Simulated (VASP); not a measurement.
## VASP 6.6.1 run: ScF₃

INCAR

```
ISMEAR = -1
SIGMA = 0.02
NSW = 0
ENCUT = 520
EDIFF = 1E-7
IBRION = -1
ISIF = 2
NELM = 93
LCHARG = .FALSE.
LREAL = .FALSE.
LWAVE = .FALSE.
PREC = Accurate
NELMIN = 8
METAGGA = RSCAN
LASPH = .TRUE.
ISYM = 3
NBANDS = 24
```

KPOINTS

```
KPOINTS created by Atomic Simulation Environment
0
Gamma
6 6 6
0 0 0
```

POSCAR

```
Sc F
 1.0000000000000000
     4.0297560033000002    0.0000000000000000    0.0000000000000000
     0.0000000000000000    4.0297560033000002    0.0000000000000000
     0.0000000000000000    0.0000000000000000    4.2312438035000000
 Sc  F
   1   3
Cartesian
  0.0000000000000000  0.0000000000000000  0.0000000000000000
  2.0148780016499996  0.0000000000000000  0.0000000000000000
  0.0000000000000000  2.0148780016499996  0.0000000000000000
  0.0000000000000000  0.0000000000000000  2.1156219017500000
```

The recommended PBE PAW datasets give the neutral cell 32 valence electrons.

Command

```
mpirun -np 1 vasp_std
```

OSZICAR

```
N       E                     dE             d eps       ncg     rms          rms(c)
DAV:   1     0.379062706549E+03    0.37906E+03   -0.15581E+04  1944   0.136E+03
DAV:   2    -0.206068145817E+02   -0.39967E+03   -0.37461E+03  2480   0.429E+02
DAV:   3    -0.564841508187E+02   -0.35877E+02   -0.35427E+02  2632   0.150E+02
DAV:   4    -0.574116243027E+02   -0.92747E+00   -0.92661E+00  2272   0.235E+01
DAV:   5    -0.574362411800E+02   -0.24617E-01   -0.24609E-01  2672   0.377E+00
```

Standard output (part)

```
POSCAR found type information on POSCAR ScF
 POSCAR found :  2 types and       4 ions
 LDA part: xc-table for (None), standard interpolation
 POSCAR, INCAR and KPOINTS ok, starting setup
 WAVECAR not read
 entering main loop
|                     _     ____    _    _    _____     _                     |
|                    | |   | |_) | | |  | | | |  __    | |                    |
|                    |_|   |  _ <  | |  | | | | |_ |   |_|                    |
|                     _    | |_) | | |__| | | |__| |    _                     |
|     internal error in CHECK_FULL_KPOINTS: KPOINTS_FULL not properly         |
|     initialised                                                             |
|     If you are not a developer, you should not encounter this problem.      |
|     Please submit a bug report.                                             |
```

VASP stopped with an error.

The run took about 53 s on one core of a shared host (Intel Xeon Platinum 8488C) and held 0.18 GiB at most.
